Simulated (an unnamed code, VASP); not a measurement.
# Cross-check of AlV2C between VASP and the unnamed code, part 2 of 3

Aim: how closely do two programs agree when they are given the same cell, functional and k mesh?

VASP 6.6.1 and the unnamed code.

So far: The structure; VASP: single point, PBE.

## (3) the unnamed code: single point, PBE

Level of this step: the unnamed code beside VASP: Kohn-Sham DFT, plane waves, PBE (unnamed code).

The unnamed code runs on its default PAW (the set named soft_2) files.

The same cell, functional, mesh and smearing now go to the unnamed code, which takes its cutoff from its data sets.

File input.yaml:

```yaml
crystal:
  lattice:
    - [2.8875990726, 0.0, 0.0]
    - [-1.4437995363, 2.5007341528, 0.0]
    - [0.0, 0.0, 13.10482311]
  atoms:
    - { symbol: V, position: [0.3333333333, 0.6666666667, 0.91361578], spin: 2.0 }
    - { symbol: V, position: [0.6666666667, 0.3333333333, 0.08638422], spin: 2.0 }
    - { symbol: V, position: [0.6666666667, 0.3333333333, 0.41361578], spin: 2.0 }
    - { symbol: V, position: [0.3333333333, 0.6666666667, 0.58638422], spin: 2.0 }
    - { symbol: Al, position: [0.6666666667, 0.3333333333, 0.75] }
    - { symbol: Al, position: [0.3333333333, 0.6666666667, 0.25] }
    - { symbol: C, position: [0.0, 0.0, 0.5] }
    - { symbol: C, position: [0.0, 0.0, 0.0] }
hamiltonian:
  xc: pbe
  pseudopotentials: { kind: paw }
magnetization:
  spin_polarized: true
kpoints:
  mp_grid: { grid: [11, 11, 2] }
scf:
  occupations: { method: fermi_dirac, width: 0.05 }
  n_extra_bands: 12
output:
  forces: true
  stress: true
  eigenvalues: true
  write_density: true
  write_potential: true
  elf: true
  volumetric_format: npy
```

On the command line:

```console
$ dft run input.yaml --threads 4 --pin off --max-ram 9216MiB --backend cpu --events-out ev --progress --plain --runs-dir out
```

Numbers of over 12 decimals in the logs are rounded to 6 here.

The program printed:

```text
scf.n_extra_bands = 12 over 33 filled bands (N_el = 66.0): the run solves 45 bands
Engine: dft, x86_64-unknown-linux-gnu
Pseudopotentials: kind: paw
Pseudopotential: V, paw, valence charge 13, recommended cutoff 420 eV (normal), V.paw
Pseudopotential: Al, paw, valence charge 3, recommended cutoff 420 eV (normal), Al.paw
Pseudopotential: C, paw, valence charge 4, recommended cutoff 420 eV (normal), C.paw
Functional definition: PBE
  parameter kappa = 0.804
  parameter beta = 0.066725
  exchange = pbe_x(kappa = kappa, mu = beta*pi^2/3)
  correlation = pbe_c(beta = beta)
Crystal: 8 atoms, lattice volume = 94.631 Å³
Basis set: ecut = 420 eV, 1855 PW (Γ), exchange–correlation on 40×40×180 points (8 copies of the dense FFT grid, shifted against one another)
Bands: 45, of which v1, the nominal top of the filled ones, is band 33 counted from 1 (32 counted from 0)
Symmetry: 24 space group operations
Space group: P63/mmc (ITA 194), of the structure as read, at distance tolerance 4.6e-5 Å
Magnetic group: BNS 194.263 (UNI 1493), of the structure as read, at distance tolerance 4.6e-5 Å
k-points: 32 of 242
Non-local potential: V, projectors of the file, l = 0: 3, l = 1: 2, l = 2: 3, l = 3: 1
Non-local potential: Al, projectors of the file, l = 0: 2, l = 1: 2, l = 2: 1
Non-local potential: C, projectors of the file, l = 0: 2, l = 1: 2, l = 2: 1
PAW form: soft (Blöchl's): semilocal exchange-correlation on the pseudo side does not see the compensation charge
PAW one-centre angular grid: V, 590 points (default); XC on 64 Gauss nodes
PAW one-centre angular grid: Al, 110 points (default); XC on 64 Gauss nodes
PAW one-centre angular grid: C, 110 points (default); XC on 64 Gauss nodes
Initial density: superposition of atomic densities (chi_scale 0.1, normalization cell, long waves kept (reshape's long-wave potential 0.18 eV rms))
Starting moments: Σ|m| = 8 μB on 4 of 8 sites
Initial wavefunctions: pseudopotential atomic-orbital guess
Functional: x = pbe(κ = 0.804, μ = 0.219515), c = pbe(β = 0.066725)
SCF iter   1: F=—  HF=-13236.437090 eV  |F-HF|=—  |Δ(HF+E_count)|=         —  Δρ=1.33e-1 (↑1.33e-1 ↓7.78e-2)  dr2=1.35e1  dr2_m=8.09e0  M=0.562 μB ∫|m|=1.404 μB  β_m=0.30  ethr=3.10e-3  ⟨swp⟩=6.0  Hψ=9880  notcnv=0
Mixer restart at iter 1: flushing history
preconditioner: auto → Kerker (q_TF=auto, 2.569 Å⁻¹)  [metal: Δε(μ)=0.038 eV  Ē_g=7.331 eV  σ=0.050 eV  W_gap=0.19  n_scr=28 (ndim 8)  ℏωp=22.3 eV  f_vac=0.000  D(μ)=3.12/eV (n_scr^D=10)]
spin=Collinear: Kerker preconditioning applied to the charge; magnetization (m = ρ↑ − ρ↓) channel mixes plain (no charge-response kernel on spin).
SCF iter   2: F=—  HF=-13230.686232 eV  |F-HF|=—  |Δ(HF+E_count)|=    5.75e0  Δρ=7.96e-2 (↑7.96e-2 ↓6.42e-2)  dr2=3.44e0  dr2_m=4.10e0  M=0.545 μB ∫|m|=1.260 μB  β_m=0.53  ethr=3.10e-3  ⟨swp⟩=2.6  Hψ=5195  notcnv=0  defer=159
SCF iter   3: F=—  HF=-13230.548691 eV  |F-HF|=—  |Δ(HF+E_count)|=   1.38e-1  Δρ=2.69e-2 (↑1.95e-2 ↓2.69e-2)  dr2=6.62e-1  dr2_m=4.31e-1  M=0.259 μB ∫|m|=0.628 μB  β_m=0.71  ethr=3.10e-3  ⟨swp⟩=2.0  Hψ=4578  notcnv=0  defer=159
SCF iter   4: F=—  HF=-13230.779280 eV  |F-HF|=—  |Δ(HF+E_count)|=   2.31e-1  Δρ=3.36e-3 (↑3.08e-3 ↓3.36e-3)  dr2=1.71e-1  dr2_m=2.61e-3  M=0.033 μB ∫|m|=0.125 μB  β_m=0.84  ethr=1.00e-3  ⟨swp⟩=2.4  Hψ=4381  notcnv=0  defer=145
SCF iter   5: F=—  HF=-13230.764441 eV  |F-HF|=—  |Δ(HF+E_count)|=   1.48e-2  Δρ=2.15e-3 (↑2.15e-3 ↓2.13e-3)  dr2=1.58e-2  dr2_m=8.94e-5  M=0.004 μB ∫|m|=0.019 μB  β_m=0.92  ethr=2.59e-4  ⟨swp⟩=2.1  Hψ=4246  notcnv=0  defer=145
SCF iter   6: F=—  HF=-13230.774800 eV  |F-HF|=—  |Δ(HF+E_count)|=   1.04e-2  Δρ=3.94e-4 (↑3.94e-4 ↓3.38e-4)  dr2=2.08e-4  dr2_m=5.81e-5  M=0.004 μB ∫|m|=0.011 μB  β_m=0.96  ethr=2.40e-5  ⟨swp⟩=3.0  Hψ=5563  notcnv=0  defer=157
SCF iter   7: F=—  HF=-13230.774735 eV  |F-HF|=—  |Δ(HF+E_count)|=   6.46e-5  Δρ=6.73e-5 (↑6.73e-5 ↓6.67e-5)  dr2=1.10e-5  dr2_m=4.67e-7  M=0.001 μB ∫|m|=0.002 μB  β_m=0.98  ethr=3.15e-7  ⟨swp⟩=2.0  Hψ=3893  notcnv=0  defer=157
SCF iter   8: F=—  HF=-13230.774776 eV  |F-HF|=—  |Δ(HF+E_count)|=   4.12e-5  Δρ=1.88e-5 (↑1.57e-5 ↓1.88e-5)  dr2=7.43e-7  dr2_m=2.73e-8  M=0.000 μB ∫|m|=0.000 μB  β_m=0.94  ethr=1.66e-8  ⟨swp⟩=2.5  Hψ=4586  notcnv=0  defer=157
SCF iter   9: F=—  HF=-13230.774776 eV  |F-HF|=—  |Δ(HF+E_count)|=   2.41e-7  Δρ=6.66e-6 (↑6.66e-6 ↓5.13e-6)  dr2=1.71e-7  dr2_m=1.90e-9  M=0.000 μB ∫|m|=0.000 μB  β_m=0.97  ethr=1.13e-9  ⟨swp⟩=2.0  Hψ=4730  notcnv=0  defer=157
SCF iter  10: F=—  HF=-13230.774776 eV  |F-HF|=—  |Δ(HF+E_count)|=   1.34e-8  Δρ=2.79e-6 (↑2.79e-6 ↓1.44e-6)  dr2=1.42e-8  dr2_m=5.43e-10  M=0.000 μB ∫|m|=0.000 μB  β_m=0.98  ethr=2.58e-10  ⟨swp⟩=1.9  Hψ=3181  notcnv=0  defer=157
SCF iter  11: F=-13230.774776 eV  HF=-13230.774776 eV  |F-HF|=3.05e-9  |Δ(HF+E_count)|=  6.37e-10  Δρ=1.05e-6 (↑7.91e-7 ↓1.05e-6)  dr2=3.35e-9  dr2_m=1.78e-11  M=0.000 μB ∫|m|=0.000 μB  ethr=2.15e-11  ⟨swp⟩=10.2  Hψ=15744  notcnv=0
SCF 1 converged in 11 iterations: F = -13230.774776 eV  dr2 = 3.35e-9
  greatest PAW one-centre occupation: 1.000 electrons in one spin orbital (limit 2), on the V atom at site 3 (counted from 0), in its partial waves of l = 0
WARN: the starting moments were not kept: the SCF closed with an absolute magnetisation of 1.5e-5 μB, where they sum to 8 μB in size (4 sites). That is at most 0.1 of that sum. Measured as dr2_m measures the in/out step, that magnetisation stands 2.9e-11 eV from none, at or under the dr2_threshold of 1.0e-7 eV: it is no larger than a step whose dr2_m would equal this threshold. The system may hold no moment; this SCF [...]
SCF converged after 11 iterations
Magnetization: 0.0000 μB (33.0000 up, 33.0000 down)
Absolute magnetization: 0.0000 μB (∫|ρ↑−ρ↓|, with the PAW one-centre terms)
Spin contamination: 0.0000 ħ² per cell (⟨S²⟩ above its minimum at these occupations)
Per-site moments (μB) at R_I (Å): [(2.2145198865214933e-6, 0.831261), (2.2145198864791594e-6, 0.831261), (2.2145198864876357e-6, 0.831261), (2.214519886506003e-6, 0.831261), (-3.8785677601021054e-7, 1.120362), (-3.8785677609505535e-7, 1.120362), (-1.0423606039279761e-6, 0.831261), (-1.0423606038965764e-6, 0.831261)]
Free energy (F): -13230.774776 eV
Harris-Foulkes:  -13230.774776 eV  (|F-HF|=3.05e-9)
Internal energy: -13230.742298 eV  (E = F + TS)
E sigma→0 (E₀):  -13230.758537 eV
Entropy (-TS):   -0.032478 eV (-4.060 meV/atom)
Fermi energy:    13.932311 eV
--- Per-component energies (eV) ---
  E_band       = -654.284873
  E_kinetic    = 1577.081498
  E_local      = -6470.255314  (includes V_loc(G=0)·N_el)
  E_nonlocal   = -113.942852
  E_hartree    = 3003.333608
  E_xc         = -702.665397
  E_vxc        = -845.700297  (∫ρ·V_xc dr)
  E_paw        = -5581.837989  (= ΣΔE_a)
  E_vpaw       = -808.131791  (= ΣTr[D̂ρ^β])
  E_aug_tail   = 0.000995  (compensation charges beyond the density's cutoff)
  E_ewald      = -4942.456847
  E_smearing   = -0.032478  (= −TS)
  E_closure    = -0.000000  (closes the sum)
  Σ components = -13230.774776   (vs F -13230.774776, Δ=0.00e0)
--- Forces (eV/Å), atoms counted from 1 ---
  atom   1  V     -0.00000000    -0.00000000     0.20905171
  atom   2  V     -0.00000000     0.00000000    -0.20905171
  atom   3  V     -0.00000000     0.00000000     0.20905171
  atom   4  V      0.00000000    -0.00000000    -0.20905171
  atom   5  Al     0.00000000     0.00000000     0.00000000
  atom   6  Al     0.00000000    -0.00000000     0.00000000
  atom   7  C      0.00000000     0.00000000     0.00000000
  atom   8  C      0.00000000     0.00000000     0.00000000
  max |Σ_I F_I| component: 3.70e-17 eV/Å
--- Stress (GPa, compression-positive) ---
        2.158757       0.000000       0.000000
        0.000000       2.158757       0.000000
        0.000000       0.000000       1.328340
  P = ⅓ Tr σ = 1.8820 GPa (18.820 kbar)
--- Band table (eV; the first three rows and the last of 64) ---
  k-point 0 ↑: bands = [... 29 lower, 13.2637, 13.6798, 13.6798, 13.6955, 13.6955, 14.5179, 14.5179, 14.5569, ... 8 higher]
  k-point 1 ↑: bands = [... 29 lower, 13.1272, 13.6876, 13.6876, 13.6876, 13.6876, 14.5368, 14.5368, 14.5368, ... 8 higher]
  k-point 2 ↑: bands = [... 29 lower, 13.3382, 13.4581, 13.4912, 13.7999, 13.8193, 14.2444, 14.4575, 14.4713, ... 8 higher]
  k-point 31 ↓: bands = [... 29 lower, 12.0954, 12.4206, 12.4206, 13.2287, 13.2287, 14.9570, 14.9570, 15.3706, ... 8 higher]
```

Run time: 6 s. Hardware: 4 threads of Intel Xeon Platinum 8375C at 2.90GHz (Ice Lake), shared host; peak memory 0.67 GiB; 21 s of CPU time.

The run ends at a pressure of 1.88 GPa, with forces up to 0.21 eV/Å.

## (4) Differences

Known differences besides the PAW data sets themselves: the cutoff is 420 eV in the unnamed code and 520 eV in VASP; VASP leaves aspherical gradient terms in its spheres out (LASPH is not set), the unnamed code keeps them. Total energies have different zeros and are not compared.

The two programs side by side:

| quantity | unnamed code | VASP | difference |
| --- | --- | --- | --- |
| pressure (GPa) | 1.88 | 2.23 | -0.35 |

Forces (eV/Å; atoms numbered as in POSCAR):

```
atom       unnamed x, y, z          VASP x, y, z
  V1   0.000, 0.000, 0.209   0.000, 0.000, 0.160
  V2  0.000, 0.000, -0.209  0.000, 0.000, -0.160
  V3   0.000, 0.000, 0.209   0.000, 0.000, 0.160
  V4  0.000, 0.000, -0.209  0.000, 0.000, -0.160
 Al5   0.000, 0.000, 0.000   0.000, 0.000, 0.000
 Al6   0.000, 0.000, 0.000   0.000, 0.000, 0.000
  C7   0.000, 0.000, 0.000   0.000, 0.000, 0.000
  C8   0.000, 0.000, 0.000   0.000, 0.000, 0.000
```

The forces differ by 20 meV/Å r.m.s., which is 30.8 % of the r.m.s. force of 0.07 eV/Å (both taken over all components). The unnamed code's pressure holds a Pulay correction of 0.20 GPa; VASP's holds none.

## (5) Looking for the cause

The difference is large enough to ask for its cause, so further runs change the set-up of one program at a time, as the table lists.

| run | r.m.s. force difference (meV/Å) |
| --- | --- |
| as above | 20 |
| unnamed code's larger PAW set (cutoff 1050 eV) | 19 |
| norm-conserving potentials (cutoff 1143 eV) | 17 |

Wall times of the further runs, in the table's order: the unnamed code 19 s and the unnamed code 19 s, on 4 threads of Intel Xeon Platinum 8375C at 2.90GHz (Ice Lake), shared host.

## (6) VASP: single point, r2SCAN

A single point gives forces, pressure and levels at one fixed geometry, so differences don't come from the geometry; what else differs is listed under the comparison. The cell compared in this pair holds 102.20 Å³, against 94.63 Å³ for the pair before.

File run.py:

```python
import numpy as np
from ase.calculators.vasp import Vasp
from ase import Atoms
from ase.dft.bandgap import bandgap

atoms = Atoms(['V', 'V', 'V', 'V', 'Al', 'Al', 'C', 'C'],
              cell=[[2.96263497, 0.0, 0.0], [-1.48131749, 2.56571715, 0.0], [0.0, 0.0, 13.44535938]],
              scaled_positions=[[0.33333333, 0.66666667, 0.91361578], [0.66666667, 0.33333333, 0.08638422], [0.66666667, 0.33333333, 0.41361578], [0.33333333, 0.66666667, 0.58638422], [0.66666667, 0.33333333, 0.75], [0.33333333, 0.66666667, 0.25], [0.0, 0.0, 0.5], [0.0, 0.0, 0.0]],
              pbc=True)

calc = Vasp(
    xc='r2scan',
    pp='PBE',
    prec='Accurate',
    encut=520,
    ediff=1e-06,
    nelm=100,
    ismear=-5,
    sigma=0.05,
    lreal=False,
    algo='Normal',
    lasph=True,
    nbands=45,
    ispin=2,
    lmaxmix=4,
    lorbit=11,
    lwave=False,
    lcharg=False,
    kpar=4,
    isif=2,
    pp_version='64',
    setups={'V': '_sv', 'Al': '', 'C': ''},
    kpts=(9, 9, 2),
    gamma=True,
    txt='vasp.out',
    magmom=[2.0, -2.0, 2.0, -2.0, 0.0, 0.0, 0.0, 0.0],
)
atoms.calc = calc

print("energy (eV):", round(atoms.get_potential_energy(), 6))
print("Fermi level (eV):", round(calc.get_fermi_level(), 4))
print("forces (eV/A):")
print(np.round(atoms.get_forces(), 4))
print("stress (GPa, Voigt, tension positive):", np.round(atoms.get_stress() * 160.21766, 3))
print("magnetic moment (muB):", round(atoms.get_magnetic_moment(), 3))
gap, p1, p2 = bandgap(calc, direct=False)
print("gap on the mesh (eV):", round(gap, 4))
```

The projector-augmented-wave data sets are V_sv, Al and C (PBE family, release 64).

On the command line:

```console
$ export ASE_VASP_COMMAND="mpirun -np 4 vasp_std"
$ python run.py
```

The program printed:

```text
energy (eV): -94.204969
Fermi level (eV): 8.7963
forces (eV/A):
[[-0.     -0.      0.8912]
 [-0.      0.     -0.8912]
 [ 0.      0.      0.8912]
 [-0.      0.     -0.8912]
 [-0.      0.     -0.    ]
 [ 0.     -0.     -0.    ]
 [-0.      0.     -0.    ]
 [-0.      0.     -0.    ]]
stress (GPa, Voigt, tension positive): [14.174 14.174 15.372 -0.    -0.    -0.   ]
magnetic moment (muB): -0.0
gap on the mesh (eV): 0.0
```

ASE turned this into the INCAR:

```
ENCUT = 520.000000
SIGMA = 0.050000
EDIFF = 1.00e-06
ALGO = Normal
METAGGA = R2SCAN
PREC = Accurate
ISIF = 2
ISMEAR = -5
ISPIN = 2
KPAR = 4
LMAXMIX = 4
LORBIT = 11
NBANDS = 45
NELM = 100
MAGMOM = 1*2.0000 1*-2.0000 1*2.0000 1*-2.0000 4*0.0000
LASPH = .TRUE.
LCHARG = .FALSE.
LWAVE = .FALSE.
LREAL = .FALSE.
```

OUTCAR, selected parts (step 6):

```text
  Total       -9.0417811     -9.0417811     -9.8056547      0.0000000      0.0000000      0.0000000
  in kB     -141.7441789   -141.7441793   -153.7191035      0.0000003      0.0000000      0.0000000
  external PRESSURE =    -145.7358206 kB  Pullay stress =       0.0000000 kB

 POSITION                                       TOTAL-FORCE (eV/Angst)
 -----------------------------------------------------------------------------------
     -0.00000      1.71048     12.28389        -0.000000     -0.000000      0.891174
      1.48132      0.85524      1.16147        -0.000000      0.000000     -0.891174
      1.48132      0.85524      5.56121         0.000000      0.000000      0.891174
     -0.00000      1.71048      7.88415        -0.000000      0.000000     -0.891174
      1.48132      0.85524     10.08402        -0.000000      0.000000     -0.000000
     -0.00000      1.71048      3.36134         0.000000     -0.000000     -0.000000
      0.00000      0.00000      6.72268        -0.000000      0.000000     -0.000000
      0.00000      0.00000      0.00000        -0.000000      0.000000     -0.000000
 -----------------------------------------------------------------------------------
    total drift:                               -0.000020      0.000011     -0.000001

  FREE ENERGIE OF THE ION-ELECTRON SYSTEM (eV)
  ---------------------------------------------------
  free  energy   TOTEN  =       -94.2049690152 eV

  energy  without entropy=      -94.2049690152  energy(sigma->0) =      -94.20496902

 magnetization (x)
# of ion       s       p       d       tot
------------------------------------------
    1        0.000  -0.000   0.000   0.000
    2       -0.000   0.000  -0.000  -0.000
    3        0.000  -0.000   0.000   0.000
    4       -0.000   0.000  -0.000  -0.000
    5        0.000   0.000   0.000   0.000
    6        0.000   0.000   0.000   0.000
    7        0.000   0.000   0.000   0.000
    8        0.000   0.000   0.000   0.000
--------------------------------------------------
tot          0.000   0.000   0.000   0.000

[... 3 further parts left out ...]
[key lines of the parts left out:]
E-fermi :   8.7963
```

The k-mesh is coarse for a metal. The PAW data sets were made with PBE, which is usual practice but a small mismatch for other functionals. With tetrahedra the forces and stress of a metal are not exact derivatives of the energy.

## (7) the unnamed code: single point, r2SCAN

The same cell, functional, mesh and smearing now go to the unnamed code, which takes its cutoff from its data sets.

The cell comes out of the VASP series on this material, whose earlier steps may have relaxed, scaled or displaced it; both programs get it as it stands.

File input.yaml:

```yaml
crystal:
  lattice:
    - [2.96263497, 0.0, 0.0]
    - [-1.48131749, 2.56571715, 0.0]
    - [0.0, 0.0, 13.44535938]
  atoms:
    - { symbol: V, position: [0.33333333, 0.66666667, 0.91361578], spin: 2.0 }
    - { symbol: V, position: [0.66666667, 0.33333333, 0.08638422], spin: -2.0 }
    - { symbol: V, position: [0.66666667, 0.33333333, 0.41361578], spin: 2.0 }
    - { symbol: V, position: [0.33333333, 0.66666667, 0.58638422], spin: -2.0 }
    - { symbol: Al, position: [0.66666667, 0.33333333, 0.75] }
    - { symbol: Al, position: [0.33333333, 0.66666667, 0.25] }
    - { symbol: C, position: [0.0, 0.0, 0.5] }
    - { symbol: C, position: [0.0, 0.0, 0.0] }
hamiltonian:
  xc: r2scan
  pseudopotentials: { kind: paw }
magnetization:
  spin_polarized: true
kpoints:
  mp_grid: { grid: [9, 9, 2] }
scf:
  occupations: { method: tetrahedron }
output:
  forces: true
  stress: true
```

On the command line:

```console
$ dft run input.yaml --threads 4 --pin off --max-ram 9216MiB --backend cpu --events-out ev --progress --plain --runs-dir out
```

The program printed:

```text
Warning: output.forces, output.stress, relax.cell or npt_langevin: where a Kohn–Sham band that disperses or a degenerate level is filled in part under the method tetrahedron, the forces or the stress that this run publishes need not agree with its energy (scf.occupations.method in the input reference, under Limitations); prefer a smearing scheme for the forces or the stress
[...]
k-point 1 ↑: bands = [... 29 lower, 12.0271, 12.5845, 12.5845, 12.5845, 12.5845, 13.2734, 13.2734, 13.2734, ... 9 higher]
  k-point 2 ↑: bands = [... 29 lower, 12.2192, 12.2584, 12.3439, 12.7452, 12.7648, 12.9275, 13.1916, 13.2202, ... 9 higher]
  k-point 23 ↓: bands = [... 29 lower, 10.7343, 11.0867, 11.0867, 12.0413, 12.0413, 13.7285, 13.7285, 14.0945, ... 9 higher]
[key lines of the parts left out:]
SCF converged after 34 iterations
Magnetization: 0.0000 μB (33.0000 up, 33.0000 down)
Free energy (F): -13256.739083 eV
Fermi energy:    12.775820 eV
P = ⅓ Tr σ = -14.9155 GPa (-149.155 kbar)
```

It took 33 s on 4 threads; peak memory 0.8 GiB; 2.1 min of CPU time.

The run ends at a pressure of -14.92 GPa, with forces up to 0.96 eV/Å.

## (8) Comparison

What differs besides the data sets and the points named for the pairs above, as far as they apply: VASP keeps PBE cores, the unnamed code makes them for the functional; the cutoff is 500 eV in the unnamed code and 520 eV in VASP. Total energies have different zeros and are not compared.

Compared:

| quantity | unnamed code | VASP | difference |
| --- | --- | --- | --- |
| pressure (GPa) | -14.92 | -14.57 | -0.34 |

Forces (eV/Å; atoms numbered as in POSCAR):

| atom | unnamed code x, y, z | VASP x, y, z |
| --- | --- | --- |
| V1 | 0.000, 0.000, 0.958 | 0.000, 0.000, 0.891 |
| V2 | 0.000, 0.000, -0.958 | 0.000, 0.000, -0.891 |
| V3 | 0.000, 0.000, 0.958 | 0.000, 0.000, 0.891 |
| V4 | 0.000, 0.000, -0.958 | 0.000, 0.000, -0.891 |
| Al5 | 0.000, 0.000, 0.000 | 0.000, 0.000, 0.000 |
| Al6 | 0.000, 0.000, 0.000 | 0.000, 0.000, 0.000 |
| C7 | 0.000, 0.000, 0.000 | 0.000, 0.000, 0.000 |
| C8 | 0.000, 0.000, 0.000 | 0.000, 0.000, 0.000 |

The forces differ by 27 meV/Å r.m.s., which is 7.5 % of the r.m.s. force of 0.36 eV/Å (both taken over all components). The unnamed code's pressure holds a Pulay correction of 0.05 GPa; VASP's holds none.

## (9) Looking for the cause

The difference is large enough to ask for its cause, so further runs change the set-up of one program at a time, as the table lists.

| run | r.m.s. force difference (% of the r.m.s. force) |
| --- | --- |
| as above | 7.5 |
| cores kept as stored, as VASP does | 7.0 |
| unnamed code's larger PAW set (cutoff 1050 eV) | 9.1 |
| norm-conserving potentials (cutoff 1257 eV) | 8.8 |

Wall times of the further runs, in the table's order: the unnamed code 35 s, the unnamed code 82 s and the unnamed code 2.1 min, on 4 threads of Intel Xeon Platinum 8375C at 2.90GHz (Ice Lake), shared host.

(Continued in part 3 of 3.)

[Lines on the potential files, build, host, timing and source positions are cut from VASP's logs without a mark.]

[Logs are printed without paths, hosts, clocks, repeated set-up lines and the standing remarks that a program may print on its own settings, such as how far it seeks lower states.]

[Hosts, paths, dates, database ids (printed as entryN), source tags and the programs' standing remarks are cut or masked in the printed files.]
